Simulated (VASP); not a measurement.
# Cu4S3 (a cell with a defect) in VASP: notebook

One crystal, Cu4S3 (a cell with a defect), is run at these levels: PBEsol; tasks: single point.

All numbers are computed with VASP 6.6.1; they aren't measurements. Logs are shortened: lines on timing, memory, paths and dates and some standing lists are left out, and cuts for length are marked.

## (1) Starting point

The cell holds a defect, 7 atoms: a = 7.297 Å, b = 7.297 Å, c = 3.649 Å, α = 60.00°, β = 60.00°, γ = 60.00°.

## (2) Single point, PBEsol

Input file INCAR:

```
SYSTEM = Cu4S3
PREC     = Accurate       ! precision mode
ENCUT    = 520            ! plane-wave cutoff, eV
EDIFF    = 1E-6           ! SCF threshold, eV
ISMEAR   = -1             ! smearing method
SIGMA    = 0.1            ! smearing width, eV
LREAL    = .FALSE.        ! projectors in reciprocal space
LASPH    = .TRUE.         ! aspherical terms in the spheres
NELM     = 100            ! most SCF steps
ALGO     = Fast           ! electronic algorithm
ISIF     = 2              ! what is computed and relaxed
LWAVE    = .FALSE.        ! write WAVECAR
LCHARG   = .FALSE.        ! write CHGCAR
GGA      = PS             ! functional
NBANDS   = 40             ! bands
```

Input file KPOINTS:

```
Automatic mesh
0
G
  4 4 4
  0 0 0
```

Input file POSCAR:

```
Cu4S3
1.0
    0.0000000000      5.1600602200      5.1600602200
    5.1600602200      0.0000000000      5.1600602200
    2.5800301100      2.5800301100      0.0000000000
Cu S
4 3
Direct
    0.1249999947      0.1249999947      0.2499999893
    0.1249999947      0.6249999734      0.2499999893
    0.6249999734      0.1249999947      0.2499999893
    0.6249999734      0.6249999734      0.2499999893
   -0.0460796948      0.1846435815     -0.1384305550
    0.4999999787      0.0000000000      0.0000000000
    0.4999999787      0.4999999787      0.0000000000
```

Potentials or basis: VASP PAW PBE potentials, release 64 (Cu, S).

Launch:

```console
$ cat potpaw_PBE.64/Cu/POTCAR potpaw_PBE.64/S/POTCAR > POTCAR
$ mpirun -np 1 vasp_std > vasp.out
```

OUTCAR:

```text
SYSTEM = Cu4S3
   PREC = Accurate
   ENCUT = 520
   EDIFF = 1E-6
   ISMEAR = -1
   LREAL = .FALSE.
   LASPH = .TRUE.
   NELM = 100
   ISIF = 2
   GGA = PS

 ion  position               nearest neighbor table
   1  0.125  0.125  0.250-   5 2.09   5 2.09   6 2.23
   2  0.125  0.625  0.250-   7 2.23
   3  0.625  0.125  0.250-   5 2.23   7 2.23   6 2.23   6 2.23
   4  0.625  0.625  0.250-   7 2.23   7 2.23   6 2.23
   5  0.954  0.185  0.862-   1 2.09   1 2.09   3 2.23
   6  0.500  0.000  0.000-   1 2.23   3 2.23   3 2.23   4 2.23
   7  0.500  0.500  0.000-   2 2.23   3 2.23   4 2.23   4 2.23

  LATTYP: Found a base centered orthorhombic cell.
 ALAT       =     7.2974271458
 B/A-ratio  =     1.4142135624
 C/A-ratio  =     0.5000000000

  Lattice vectors:

 A1 = (  -2.5800301100,   2.5800301100,  -5.1600602200)
 A2 = (  -2.5800301100,   2.5800301100,   5.1600602200)
 A3 = (   2.5800301100,   2.5800301100,   0.0000000000)

Analysis of symmetry for initial positions (statically):
=====================================================================
 Subroutine PRICEL returns:
 Original cell was already a primitive cell.

 Routine SETGRP: Setting up the symmetry group for a
 base centered orthorhombic supercell.

 Subroutine GETGRP returns: Found  1 space group operations
 (whereof  1 operations were pure point group operations)
 out of a pool of  8 trial point group operations.

The static configuration has the point symmetry C_1 .

Analysis of symmetry for dynamics (positions and initial velocities):
=====================================================================
 Subroutine PRICEL returns:
 Original cell was already a primitive cell.

 Routine SETGRP: Setting up the symmetry group for a
 base centered orthorhombic supercell.

 Subroutine GETGRP returns: Found  1 space group operations
 (whereof  1 operations were pure point group operations)
 out of a pool of  8 trial point group operations.

The dynamic configuration has the point symmetry C_1 .

 Subroutine INISYM returns: Found  1 space group operations
 (whereof  1 operations are pure point group operations),
 and found     1 'primitive' translations

----------------------------------------------------------------------------------------

                                     Primitive cell

  volume of cell :     137.3929

  direct lattice vectors                    reciprocal lattice vectors
     0.000000000  5.160060220  5.160060220    -0.096898094  0.096898094  0.096898094
     5.160060220  0.000000000  5.160060220     0.096898094 -0.096898094  0.096898094
     2.580030110  2.580030110  0.000000000     0.193796188  0.193796188 -0.193796188

  length of vectors
     7.297427146  7.297427146  3.648713573     0.167832422  0.167832422  0.335664844

  position of ions in fractional coordinates (direct lattice)
     0.124999995  0.124999995  0.249999989
     0.124999995  0.624999973  0.249999989
     0.624999973  0.124999995  0.249999989
     0.624999973  0.624999973  0.249999989
     0.953920305  0.184643581  0.861569445
     0.499999979  0.000000000  0.000000000
     0.499999979  0.499999979  0.000000000

  ion indices of the primitive-cell ions
   primitive index   ion index
                 1           1
                 2           2
                 3           3
                 4           4
                 5           5
                 6           6
                 7           7

----------------------------------------------------------------------------------------

 KPOINTS: Automatic mesh

Automatic generation of k-mesh.
 Grid dimensions read from file:
 generate k-points for:    4    4    4

 Generating k-lattice:

  Cartesian coordinates                     Fractional coordinates (reciprocal lattice)
    -0.024224523  0.024224523  0.024224523     0.250000000  0.000000000  0.000000000
     0.024224523 -0.024224523  0.024224523     0.000000000  0.250000000  0.000000000
     0.048449047  0.048449047 -0.048449047     0.000000000  0.000000000  0.250000000

  Length of vectors
     0.041958105  0.041958105  0.083916211

  Shift w.r.t. Gamma in fractional coordinates (k-lattice)
     0.000000000  0.000000000  0.000000000

 Subroutine IBZKPT returns following result:
 ===========================================

 Found     36 irreducible k-points:

 Following reciprocal coordinates:
            Coordinates               Weight
  0.000000  0.000000  0.000000      1.000000
  0.250000  0.000000  0.000000      2.000000
  0.000000 -0.250000  0.000000      2.000000
  0.500000  0.000000  0.000000      1.000000
  0.000000  0.500000  0.000000      1.000000
  0.250000  0.250000  0.000000      2.000000
[... 16 lines left out ...]
  0.250000  0.250000  0.250000      2.000000
 -0.250000  0.250000  0.250000      2.000000
 [... further k-points ...]
   k-points           NKPTS =     36   k-points in BZ     NKDIM =     36   number of bands    NBANDS=     40
   number of dos      NEDOS =    301   number of ions     NIONS =      7
   total plane-waves  NPLWV =  81648
   dimension x,y,z NGX =    54 NGY =   54 NGZ =   28
   dimension x,y,z NGXF=   108 NGYF=  108 NGZF=   56
   ions per type =               4   3
   NGX,Y,Z   is equivalent  to a cutoff of  12.30, 12.30, 12.76 a.u.
   NGXF,Y,Z  is equivalent  to a cutoff of  24.60, 24.60, 25.52 a.u.
 SYSTEM =  Cu4S3
   PREC   = accura    normal or accurate (medium, high low for compatibility)
   ISTART =      0    job   : 0-new  1-cont  2-samecut
   ICHARG =      2    charge: 1-file 2-atom 10-const
   ISPIN  =      1    spin polarized calculation?
   LNONCOLLINEAR =      F non collinear calculations
   LSORBIT =      F    spin-orbit coupling
   LASPH  =      T    aspherical Exc in radial PAW
   ENCUT  =  520.0 eV  38.22 Ry    6.18 a.u.  13.57 13.57  6.78*2*pi/ulx,y,z
   NELM   =    100;   NELMIN=  2; NELMDL= -5     # of ELM steps
   EDIFF  = 0.1E-05   stopping-criterion for ELM
   LREAL  =      F    real-space projection
   EDIFFG = 0.1E-04   stopping-criterion for IOM
   NSW    =      0    number of steps for IOM
   IBRION =     -1    ionic relax: 0-MD 1-quasi-New 2-CG
   NFREE  =      0    steps in history (QN), initial steepest desc. (CG)
   ISIF   =      2    stress and relaxation
   ISYM   =      2    0-nonsym 1-usesym 2-fastsym
   POTIM  = 0.5000    time-step for ionic-motion
   TEBEG  =    0.0;   TEEND  =   0.0 temperature during run
   PSTRESS=    0.0 pullay stress
   NELECT =      62.0000    total number of electrons
   NUPDOWN=      -1.0000    fix difference up-down
   EMIN   =  10.00;   EMAX   =-10.00  energy-range for DOS
   EFERMI =   0.00;   METHOD = LEGACY
   ISMEAR =    -1;   SIGMA  =   0.10  broadening in eV -4-tet -1-fermi 0-gaus
   EFERMI_NEDOS =   21; number of points for ismear=-14 and -15
   IALGO  =     68    algorithm
   IMIX   =      4    mixing-type and parameters
     AMIX     =   0.40;   BMIX     =  1.00
     AMIX_MAG =   1.60;   BMIX_MAG =  1.00
  volume/ion in A,a.u.               =      19.63       132.45
  Fermi-wavevector in a.u.,A,eV,Ry     =   1.255694  2.372918 21.453237  1.576768
  Thomas-Fermi vector in A             =   2.389439
   LORBIT       =      0    0 simple, 1 ext, 2 COOP (PROOUT), +10 PAW based schemes
   GGA     = PS    functional components
   LHFCALC =     F    Hartree Fock is set to
   AEXX    =    0.0000 exact exchange contribution
   IVDW    =     0    specifies the selected vdW correction
   LEPSILON=     F    determine dielectric tensor
   LRPA    =     F    only Hartree local field effects (RPA)
 non-spin polarized calculation
 RMM-DIIS sequential band-by-band and
  energy-cutoff  :      520.00
  volume of cell :      137.39
 maximum number of plane-waves:      3740
   NGX = 27   NGY = 27   NGZ = 13

 number of electron      61.9999971 magnetization

 Free energy of the ion-electron system (eV)
  ---------------------------------------------------
  ext. energy  EPLUGINS =         0.00000000
  ---------------------------------------------------
  free energy    TOTEN  =       -29.20636865 eV

  energy without entropy =      -29.05503307  energy(sigma->0) =      -29.13070086

 E-fermi :   3.4892     XC(G=0):  -9.8015

 val. band max:        3.4705383475   @ k =   0.0000   0.2500  -0.2500
 cond. band min:       3.4940179512   @ k =  -0.2500   0.0000   0.2500
 fundamental gap:      0.0234796038
 Fermi energy:         3.4892431442

 k-point     1 :       0.0000    0.0000    0.0000
  band No.  band energies     occupation
      1     -10.4485      2.00000
      2      -9.3226      2.00000
      3      -9.2589      2.00000
      4      -2.5273      2.00000
      5      -1.9875      2.00000
      6      -1.2990      2.00000
[... 32 lines left out ...]
     39      10.5413      0.00000
     40      10.7040      0.00000

 k-point     2 :       0.2500    0.0000    0.0000
  band No.  band energies     occupation
      1     -10.3632      2.00000
      2      -9.5315      2.00000
      3      -9.1632      2.00000
      4      -2.4199      2.00000
      5      -2.0170      2.00000
      6      -1.2546      2.00000
[... 32 lines left out ...]
     39      10.0694      0.00000
     40      10.8608      0.00000

 k-point     3 :       0.0000   -0.2500    0.0000
  band No.  band energies     occupation
      1     -10.3613      2.00000
      2      -9.5162      2.00000
      3      -9.1885      2.00000
      4      -2.4160      2.00000
      5      -1.8028      2.00000
      6      -1.2917      2.00000
[... 853 lines left out ...]
  band No.  band energies     occupation
      1     -10.1484      2.00000
      2      -9.1800      2.00000
      3      -9.1135      2.00000
      4      -2.1644      2.00000
      5      -1.6850      2.00000
      6      -1.5589      2.00000
[... 32 lines left out ...]
     39      10.1348      0.00000
     40      10.4181      0.00000

 k-point    24 :      -0.2500    0.2500    0.2500
  band No.  band energies     occupation
      1      -9.9907      2.00000
      2      -9.4621      2.00000
      3      -9.0225      2.00000
      4      -2.0245      2.00000
      5      -1.9150      2.00000
      6      -1.5920      2.00000
[... 32 lines left out ...]
     39      10.1374      0.00000
     40      10.6331      0.00000

 [... further k-points ...]

------------------------ aborting loop because EDIFF is reached ----------------------------------------

  FORCE on cell =-STRESS in cart. coord.  units (eV):
  Direction    XX          YY          ZZ          XY          YZ          ZX
  --------------------------------------------------------------------------------------
  -------------------------------------------------------------------------------------
  Total       -1.0237591     -1.0088119     -3.4430265      1.5911916      0.0470160     -0.0404153
  in kB      -11.9383427    -11.7640393    -40.1501003     18.5553329      0.5482673     -0.4712947
  external PRESSURE =     -21.2841608 kB  Pullay stress =       0.0000000 kB

 VOLUME and BASIS-vectors are now :
 -----------------------------------------------------------------------------
  energy-cutoff  :      520.00
  volume of cell :      137.39
      direct lattice vectors                 reciprocal lattice vectors
     0.000000000  5.160060220  5.160060220    -0.096898094  0.096898094  0.096898094
     5.160060220  0.000000000  5.160060220     0.096898094 -0.096898094  0.096898094
     2.580030110  2.580030110  0.000000000     0.193796188  0.193796188 -0.193796188

 POSITION                                       TOTAL-FORCE (eV/Angst)
 -----------------------------------------------------------------------------------
      1.29002      1.29002      1.29002        -0.611244      0.621732      0.512184
      3.87005      1.29002      3.87005        -0.259224      0.259364      0.315881
      1.29002      3.87005      3.87005        -0.004060      0.004138     -0.210042
      3.87005      3.87005      6.45008         0.453746     -0.453779     -0.291756
      3.17565      7.14516      5.87506        -0.058109      0.047252     -0.163126
      0.00000      2.58003      2.58003        -0.200386      0.200940      0.099510
      2.58003      2.58003      5.16006         0.679277     -0.679646     -0.262651
 -----------------------------------------------------------------------------------
    total drift:                               -0.000555      0.000407      0.001261

  FREE ENERGIE OF THE ION-ELECTRON SYSTEM (eV)
  ---------------------------------------------------
  free  energy   TOTEN  =       -29.2063686545 eV

  energy  without entropy=      -29.0550330718  energy(sigma->0) =      -29.13070086
```

Wall time 5.2 min (1 thread of Intel Xeon Platinum 8559C (Emerald Rapids), shared host); peak memory 0.34 GiB.

What came out:

```
Free energy            : -29.2064 eV
Pressure               : -2.1 GPa
Largest force          : 1.011 eV/Å
Band gap on the k mesh : none (metal or under the smearing width)
```

Forces on the atoms (eV/Å):
```
Cu  -0.611  0.622  0.512
Cu  -0.259  0.259  0.316
Cu  -0.004  0.004 -0.210
Cu   0.454 -0.454 -0.292
S   -0.058  0.047 -0.163
S   -0.200  0.201  0.100
S    0.679 -0.680 -0.263
```

Caveat: the k mesh is coarse (spacing up to 0.53 Å⁻¹), so the values aren't converged; the PAW data sets were made with another functional, which shifts forces and pressure a little; the run has no spin polarisation.

## (3) Single point, PBEsol

Input file INCAR:

```
ALGO = Fast ; EDIFF = 1E-6
ENCUT = 520 ; GGA = PS
ISIF = 2 ; ISMEAR = -1
LASPH = True ; LCHARG = False
LREAL = False ; LWAVE = False
NBANDS = 40 ; NELM = 100
PREC = Accurate ; SIGMA = 0.1
```

Input file KPOINTS:

```
k-points
0
Gamma
  4 4 4
```

Changes to POSCAR since step 2:

```diff
@@ -12,3 +12,3 @@
     0.6249999734      0.6249999734      0.2499999893
-   -0.0460796948      0.1846435815     -0.1384305550
+   -0.0046778524      0.0058793887     -0.0012015364
     0.4999999787      0.0000000000      0.0000000000
```

Potentials or basis: VASP PAW PBE potentials, release 64 (Cu, S).

Launch:

```console
$ cat potpaw_PBE.64/Cu/POTCAR potpaw_PBE.64/S/POTCAR > POTCAR
$ mpirun -np 1 vasp_std > vasp.out
```

Run time: 3.5 min. Hardware: 1 thread of Intel Xeon Platinum 8559C (Emerald Rapids), shared host; peak memory 0.33 GiB.

The run converged. Its results:

| Item | Value |
| --- | --- |
| Free energy | -29.8473 eV |
| Pressure | -3.4 GPa |
| Largest force | 0.898 eV/Å |
| Band gap on the k mesh | none (metal or under the smearing width) |

Forces on the atoms (eV/Å):
```
Cu  -0.434  0.434 -0.401
Cu   0.081 -0.081  0.891
Cu   0.084 -0.084 -0.317
Cu   0.459 -0.459 -0.419
S   -0.008  0.008  0.006
S    0.002 -0.002  0.273
S   -0.184  0.184 -0.032
```

Stress tensor (GPa, compression positive):
```
-3.02  0.29 -0.21
 0.29 -3.02  0.21
-0.21  0.21 -4.25
```

Levels at points of the mesh, in eV from the Fermi level:
| k point | band 29 | band 30 | band 31 | band 32 | band 33 | band 34 |
| --- | --- | --- | --- | --- | --- | --- |
| (0.00, 0.00, 0.00) | -0.77 | 0.14 | 0.58 | 0.74 | 0.87 | 3.88 |
| (0.50, 0.00, 0.00) | -0.70 | -0.08 | 0.66 | 0.67 | 0.97 | 2.60 |
| (0.00, 0.50, 0.00) | -0.72 | -0.09 | 0.68 | 0.69 | 0.97 | 2.62 |
| (0.50, 0.50, 0.00) | -0.18 | -0.14 | -0.09 | 0.16 | 1.77 | 2.72 |
| (0.00, 0.00, 0.50) | -1.01 | -0.62 | -0.58 | 0.17 | 0.35 | 3.54 |
| (0.50, 0.00, 0.50) | -1.05 | -0.85 | -0.74 | -0.64 | 1.89 | 2.69 |
| (0.00, 0.50, 0.50) | -1.03 | -0.85 | -0.75 | -0.65 | 1.88 | 2.70 |
| (0.50, 0.50, 0.50) | -1.37 | -1.31 | -0.89 | 0.19 | 1.92 | 2.24 |

Caveat: the k mesh is coarse (spacing up to 0.53 Å⁻¹), so the values aren't converged; the PAW data sets were made with another functional, which shifts forces and pressure a little; the run has no spin polarisation. With open d or f shells a metallic result of PBEsol can be an artefact of self-interaction; +U or a hybrid may open a gap.
